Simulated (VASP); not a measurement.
# KNiF3 (Pm-3m) in VASP: single point with PBEsol

Aim: the single point of KNiF3 with PBEsol.

Program: VASP 6.6.1. These are calculated values, not measurements. Logs are shortened: lines on timing, memory, paths and dates and some standing lists are left out, and cuts for length are marked.

### Step 1. The cell of the first run

The structure is cubic, space group Pm-3m (No. 221). The conventional cell has a = 4.012 Å, b = 4.012 Å, c = 4.012 Å, α = 90.00°, β = 90.00°, γ = 90.00°. Within 2.7 Å of Ni (site symmetry m-3m) lie 6 F at 2.01 Å. Within 3.7 Å of K (site symmetry m-3m) lie 12 F at 2.84 Å and 8 Ni at 3.47 Å. Within 2.7 Å of F (site symmetry 4/mmm) lie 2 Ni at 2.01 Å.

### Step 2. Single point, PBEsol, collinear spin, antiferromagnetic start

INCAR

```
SYSTEM = KNiF3
PREC = Accurate
ENCUT = 520
EDIFF = 1E-7
ISMEAR = 0
SIGMA = 0.02
LREAL = .FALSE.
LASPH = .TRUE.
NELM = 150
ALGO = Normal
ISIF = 2
LWAVE = .FALSE.
LCHARG = .FALSE.
ISPIN = 2
MAGMOM = 1 -1 0 0 0 0 0 0 0 0
LORBIT = 11
LMAXMIX = 4
GGA = PS
NBANDS = 55
```

KPOINTS

```
Automatic mesh
0
G
  5 5 5
  0 0 0
```

POSCAR

```
KNiF3
1.0
    0.0000000000      4.0123719718      4.0123719718
    4.0123719718      0.0000000000      4.0123719718
    4.0123719718      4.0123719718      0.0000000000
Ni K F
2 2 6
Direct
    0.2500000000      0.2500000000      0.2500000000
    0.7500000000      0.7500000000      0.7500000000
    0.0000000000      0.0000000000      0.0000000000
    0.5000000000      0.5000000000      0.5000000000
    0.5000000000      0.0000000000      0.0000000000
    0.0000000000      0.5000000000      0.0000000000
    0.0000000000      0.0000000000      0.5000000000
    0.0000000000      0.5000000000      0.5000000000
    0.5000000000      0.0000000000      0.5000000000
    0.5000000000      0.5000000000      0.0000000000
```

Potentials or basis: VASP PAW PBE potentials, release 64 (Ni, K_sv, F).

Started as:

```console
> cat potpaw_PBE.64/Ni/POTCAR potpaw_PBE.64/K_sv/POTCAR potpaw_PBE.64/F/POTCAR > POTCAR
> mpirun -np 1 vasp_std > vasp.out
```

OUTCAR:

```text
SYSTEM = KNiF3
   PREC = Accurate
   ENCUT = 520
   EDIFF = 1E-7
   ISMEAR = 0
   LREAL = .FALSE.
   LASPH = .TRUE.
   NELM = 150
   ISIF = 2
   ISPIN = 2
   LORBIT = 11
   GGA = PS

 ion  position               nearest neighbor table
   1  0.250  0.250  0.250-   5 2.01   6 2.01   7 2.01   8 2.01   9 2.01  10 2.01
   2  0.750  0.750  0.750-   5 2.01   6 2.01   7 2.01   8 2.01   9 2.01  10 2.01
   3  0.000  0.000  0.000-   5 2.84   6 2.84   7 2.84   7 2.84   8 2.84   9 2.84   6 2.84   8 2.84
                            10 2.84   5 2.84   9 2.84  10 2.84
   4  0.500  0.500  0.500-   8 2.84   9 2.84  10 2.84   5 2.84   6 2.84  10 2.84   5 2.84   7 2.84
                             9 2.84   6 2.84   7 2.84   8 2.84
   5  0.500  0.000  0.000-   1 2.01   2 2.01   3 2.84   4 2.84   4 2.84   3 2.84
   6  0.000  0.500  0.000-   1 2.01   2 2.01   3 2.84   4 2.84   3 2.84   4 2.84
   7  0.000  0.000  0.500-   1 2.01   2 2.01   3 2.84   3 2.84   4 2.84   4 2.84
   8  0.000  0.500  0.500-   1 2.01   2 2.01   4 2.84   3 2.84   3 2.84   4 2.84
   9  0.500  0.000  0.500-   1 2.01   2 2.01   4 2.84   3 2.84   4 2.84   3 2.84
  10  0.500  0.500  0.000-   1 2.01   2 2.01   4 2.84   4 2.84   3 2.84   3 2.84

  LATTYP: Found a face centered cubic cell.
 ALAT       =     8.0247439436

  Lattice vectors:

 A1 = (   0.0000000000,   4.0123719718,   4.0123719718)
 A2 = (   4.0123719718,   0.0000000000,   4.0123719718)
 A3 = (   4.0123719718,   4.0123719718,   0.0000000000)

Analysis of symmetry for initial positions (statically):
=====================================================================
 Subroutine PRICEL returns following result:

  LATTYP: Found a simple cubic cell.
 ALAT       =     4.0123719718
[... 12 lines left out ...]
 Subroutine GETGRP returns: Found 48 space group operations
 (whereof 48 operations were pure point group operations)
 out of a pool of 48 trial point group operations.

The static configuration has the point symmetry O_h .

Analysis of symmetry for dynamics (positions and initial velocities):
=====================================================================
 Subroutine PRICEL returns following result:

  LATTYP: Found a simple cubic cell.
 ALAT       =     4.0123719718
[... 12 lines left out ...]
 Subroutine GETGRP returns: Found 48 space group operations
 (whereof 48 operations were pure point group operations)
 out of a pool of 48 trial point group operations.

The dynamic configuration has the point symmetry O_h .

Analysis of structural, dynamic, and magnetic symmetry:
=====================================================================
 Subroutine PRICEL returns following result:

  LATTYP: Found a simple cubic cell.
 ALAT       =     4.0123719718
[... 12 lines left out ...]
 Subroutine GETGRP returns: Found 48 space group operations
 (whereof 48 operations were pure point group operations)
 out of a pool of 48 trial point group operations.

The overall configuration has the point symmetry O_h .

 Subroutine INISYM returns: Found 48 space group operations
 (whereof 48 operations are pure point group operations),
 and found     2 'primitive' translations

----------------------------------------------------------------------------------------

                                     Primitive cell

  volume of cell :      64.5957

  direct lattice vectors                    reciprocal lattice vectors
    -4.012371972  0.000000000  0.000000000    -0.249229136  0.000000000  0.000000000
     0.000000000  0.000000000  4.012371972     0.000000000  0.000000000  0.249229136
     0.000000000  4.012371972  0.000000000     0.000000000  0.249229136  0.000000000

  length of vectors
     4.012371972  4.012371972  4.012371972     0.249229136  0.249229136  0.249229136

  position of ions in fractional coordinates (direct lattice)
     0.500000000  0.500000000  0.500000000
     0.000000000  0.000000000  0.000000000
     0.000000000  0.500000000  0.500000000
     0.500000000  0.500000000  0.000000000
     0.500000000  0.000000000  0.500000000

  ion indices of the primitive-cell ions
   primitive index   ion index
                 1           1
                 2           3
                 3           5
                 4           6
                 5           7

----------------------------------------------------------------------------------------

 KPOINTS: Automatic mesh

Automatic generation of k-mesh.
 Grid dimensions read from file:
 generate k-points for:    5    5    5

 Generating k-lattice:

  Cartesian coordinates                     Fractional coordinates (reciprocal lattice)
    -0.024922914  0.024922914  0.024922914     0.200000000  0.000000000  0.000000000
     0.024922914 -0.024922914  0.024922914     0.000000000  0.200000000  0.000000000
     0.024922914  0.024922914 -0.024922914     0.000000000  0.000000000  0.200000000

  Length of vectors
     0.043167753  0.043167753  0.043167753

  Shift w.r.t. Gamma in fractional coordinates (k-lattice)
     0.000000000  0.000000000  0.000000000

 Subroutine IBZKPT returns following result:
 ===========================================

 Found     10 irreducible k-points:

 Following reciprocal coordinates:
            Coordinates               Weight
  0.000000  0.000000  0.000000      1.000000
  0.200000  0.000000  0.000000      8.000000
  0.400000  0.000000  0.000000      8.000000
  0.200000  0.200000  0.000000      6.000000
  0.400000  0.200000  0.000000     24.000000
 -0.400000  0.200000  0.000000     24.000000
 -0.200000  0.200000  0.000000     12.000000
  0.400000  0.400000  0.000000      6.000000
 -0.400000  0.400000  0.000000     12.000000
 -0.400000  0.400000  0.200000     24.000000
   k-points           NKPTS =     10   k-points in BZ     NKDIM =     10   number of bands    NBANDS=     55
   number of dos      NEDOS =    301   number of ions     NIONS =     10
   total plane-waves  NPLWV =  74088
   dimension x,y,z NGX =    42 NGY =   42 NGZ =   42
   dimension x,y,z NGXF=    84 NGYF=   84 NGZF=   84
   ions per type =               2   2   6
   NGX,Y,Z   is equivalent  to a cutoff of  12.31, 12.31, 12.31 a.u.
   NGXF,Y,Z  is equivalent  to a cutoff of  24.61, 24.61, 24.61 a.u.
 SYSTEM =  KNiF3
   PREC   = accura    normal or accurate (medium, high low for compatibility)
   ISTART =      0    job   : 0-new  1-cont  2-samecut
   ICHARG =      2    charge: 1-file 2-atom 10-const
   ISPIN  =      2    spin polarized calculation?
   LNONCOLLINEAR =      F non collinear calculations
   LSORBIT =      F    spin-orbit coupling
   LASPH  =      T    aspherical Exc in radial PAW
   ENCUT  =  520.0 eV  38.22 Ry    6.18 a.u.  10.55 10.55 10.55*2*pi/ulx,y,z
   NELM   =    150;   NELMIN=  2; NELMDL= -5     # of ELM steps
   EDIFF  = 0.1E-06   stopping-criterion for ELM
   LREAL  =      F    real-space projection
   EDIFFG = 0.1E-05   stopping-criterion for IOM
   NSW    =      0    number of steps for IOM
   IBRION =     -1    ionic relax: 0-MD 1-quasi-New 2-CG
   NFREE  =      0    steps in history (QN), initial steepest desc. (CG)
   ISIF   =      2    stress and relaxation
   ISYM   =      2    0-nonsym 1-usesym 2-fastsym
   POTIM  = 0.5000    time-step for ionic-motion
   TEBEG  =    0.0;   TEEND  =   0.0 temperature during run
   PSTRESS=    0.0 pullay stress
   NELECT =      80.0000    total number of electrons
   NUPDOWN=      -1.0000    fix difference up-down
   EMIN   =  10.00;   EMAX   =-10.00  energy-range for DOS
   EFERMI =   0.00;   METHOD = LEGACY
   ISMEAR =     0;   SIGMA  =   0.02  broadening in eV -4-tet -1-fermi 0-gaus
   EFERMI_NEDOS =   21; number of points for ismear=-14 and -15
   IALGO  =     38    algorithm
   IMIX   =      4    mixing-type and parameters
     AMIX     =   0.40;   BMIX     =  1.00
     AMIX_MAG =   1.60;   BMIX_MAG =  1.00
  volume/ion in A,a.u.               =      12.92        87.18
  Fermi-wavevector in a.u.,A,eV,Ry     =   1.395384  2.636893 26.491844  1.947096
  Thomas-Fermi vector in A             =   2.518841
   LORBIT       =     11    0 simple, 1 ext, 2 COOP (PROOUT), +10 PAW based schemes
   GGA     = PS    functional components
   LHFCALC =     F    Hartree Fock is set to
   AEXX    =    0.0000 exact exchange contribution
   IVDW    =     0    specifies the selected vdW correction
   LEPSILON=     F    determine dielectric tensor
   LRPA    =     F    only Hartree local field effects (RPA)
 spin polarized calculation
 Gauss-broadening in eV      SIGMA  =   0.02
  energy-cutoff  :      520.00
  volume of cell :      129.19
 maximum number of plane-waves:      3503
 NGX is ok and might be reduce to    42
   NGX = 21   NGY = 21   NGZ = 21

 number of electron      79.9999969 magnetization      -0.0000000

 number of electron      79.9999969 magnetization       0.0000000

 Free energy of the ion-electron system (eV)
  ---------------------------------------------------
  ext. energy  EPLUGINS =         0.00000000
  ---------------------------------------------------
  free energy    TOTEN  =       -48.09216375 eV

  energy without entropy =      -48.09216375  energy(sigma->0) =      -48.09216375

 E-fermi :   1.5028     XC(G=0): -10.2830

 val. band max:        1.3272357955   @ k =   0.0000   0.0000   0.0000
 cond. band min:       2.6310001343   @ k =   0.4000   0.4000   0.0000
 fundamental gap:      1.3037643388
 Fermi energy:         1.5027596957

 spin component 1

 k-point     1 :       0.0000    0.0000    0.0000
  band No.  band energies     occupation
      1     -26.5589      1.00000
      2     -26.4983      1.00000
      3     -21.3751      1.00000
      4     -20.8833      1.00000
      5     -20.8833      1.00000
      6     -20.8833      1.00000
[... 539 lines left out ...]
     51      11.5927      0.00000
     52      11.7257      0.00000
 Fermi energy:         1.5027596957

 spin component 2

 k-point     1 :       0.0000    0.0000    0.0000
  band No.  band energies     occupation
      1     -26.5589      1.00000
      2     -26.4983      1.00000
      3     -21.3751      1.00000
      4     -20.8833      1.00000
      5     -20.8833      1.00000
      6     -20.8833      1.00000
[... 539 lines left out ...]
     51      11.5927      0.00000
     52      11.7257      0.00000
 [bands above 52 left out]

------------------------ aborting loop because EDIFF is reached ----------------------------------------

  FORCE on cell =-STRESS in cart. coord.  units (eV):
  Direction    XX          YY          ZZ          XY          YZ          ZX
  --------------------------------------------------------------------------------------
  -------------------------------------------------------------------------------------
  Total       -1.8165056     -1.8165056     -1.8165056      0.0000000      0.0000000      0.0000000
  in kB      -22.5275400    -22.5275400    -22.5275400      0.0000000      0.0000000      0.0000000
  external PRESSURE =     -22.5275400 kB  Pullay stress =       0.0000000 kB

 VOLUME and BASIS-vectors are now :
 -----------------------------------------------------------------------------
  energy-cutoff  :      520.00
  volume of cell :      129.19
      direct lattice vectors                 reciprocal lattice vectors
     0.000000000  4.012371972  4.012371972    -0.124614568  0.124614568  0.124614568
     4.012371972  0.000000000  4.012371972     0.124614568 -0.124614568  0.124614568
     4.012371972  4.012371972  0.000000000     0.124614568  0.124614568 -0.124614568

 POSITION                                       TOTAL-FORCE (eV/Angst)
 -----------------------------------------------------------------------------------
      2.00619      2.00619      2.00619         0.000000      0.000000      0.000000
      6.01856      6.01856      6.01856         0.000000     -0.000000      0.000000
      0.00000      0.00000      0.00000         0.000000     -0.000000      0.000000
      4.01237      4.01237      4.01237         0.000000     -0.000000      0.000000
      0.00000      2.00619      2.00619        -0.000000      0.000000      0.000000
      2.00619      0.00000      2.00619         0.000000     -0.000000     -0.000000
      2.00619      2.00619      0.00000        -0.000000     -0.000000     -0.000000
      4.01237      2.00619      2.00619        -0.000000     -0.000000     -0.000000
      2.00619      4.01237      2.00619        -0.000000     -0.000000     -0.000000
      2.00619      2.00619      4.01237        -0.000000      0.000000      0.000000
 -----------------------------------------------------------------------------------
    total drift:                               -0.000000     -0.000000      0.000000

  FREE ENERGIE OF THE ION-ELECTRON SYSTEM (eV)
  ---------------------------------------------------
  free  energy   TOTEN  =       -48.0921637454 eV

  energy  without entropy=      -48.0921637454  energy(sigma->0) =      -48.09216375

 total charge

# of ion       s       p       d       tot
------------------------------------------
    1        0.292   0.381   8.195   8.869
    2        0.292   0.381   8.195   8.869
    3        1.953   5.575   0.025   7.554
    4        1.953   5.575   0.025   7.554
    5        1.731   4.339   0.000   6.070
    6        1.731   4.339   0.000   6.070
    7        1.731   4.339   0.000   6.070
    8        1.731   4.339   0.000   6.070
    9        1.731   4.339   0.000   6.070
   10        1.731   4.339   0.000   6.070
--------------------------------------------------
tot         14.874  37.950  16.441  69.266

 magnetization (x)

# of ion       s       p       d       tot
------------------------------------------
    1       -0.007  -0.008   1.530   1.514
    2        0.007   0.008  -1.530  -1.514
    3        0.000   0.000   0.000   0.000
    4        0.000   0.000   0.000   0.000
    5        0.000   0.000   0.000   0.000
    6        0.000   0.000   0.000   0.000
    7        0.000   0.000   0.000   0.000
    8        0.000   0.000   0.000   0.000
    9        0.000   0.000   0.000   0.000
   10        0.000   0.000   0.000   0.000
--------------------------------------------------
tot          0.000  -0.000   0.000  -0.000
```

It took 3.5 min on 1 thread of Intel Xeon Platinum 8259CL at 2.50GHz (Skylake/Cascade Lake), shared host; peak memory 0.37 GiB.

What came out:

| Item | Value |
| --- | --- |
| Free energy | -48.0922 eV |
| Pressure | -2.3 GPa |
| Band gap on the k mesh | 1.30 eV |
| Net moment | 0.00 μB per cell |
| Site moments | Ni +1.51, -1.51; K +0.00; F +0.00 μB |
| Valence electrons inside the program's atomic spheres | Ni 8.87; K 7.55; F 6.07 |

Levels at points of the mesh, in eV from the valence-band top:
Spin up:
| k point | band 37 | band 38 | band 39 | band 40 | band 41 | band 42 | band 43 | band 44 |
| --- | --- | --- | --- | --- | --- | --- | --- | --- |
| (0.00, 0.00, 0.00) | -1.10 | 0.00 | 0.00 | 0.00 | 2.02 | 2.02 | 3.88 | 7.60 |
Spin down:
| k point | band 38 | band 39 | band 40 | band 41 | band 42 | band 43 |
| --- | --- | --- | --- | --- | --- | --- |
| (0.00, 0.00, 0.00) | 0.00 | 0.00 | 0.00 | 2.02 | 2.02 | 3.88 |

Caveat: the PAW data sets were made with another functional, which shifts forces and pressure a little; an odd mesh through Γ misses points on the zone boundary, where band edges can lie.
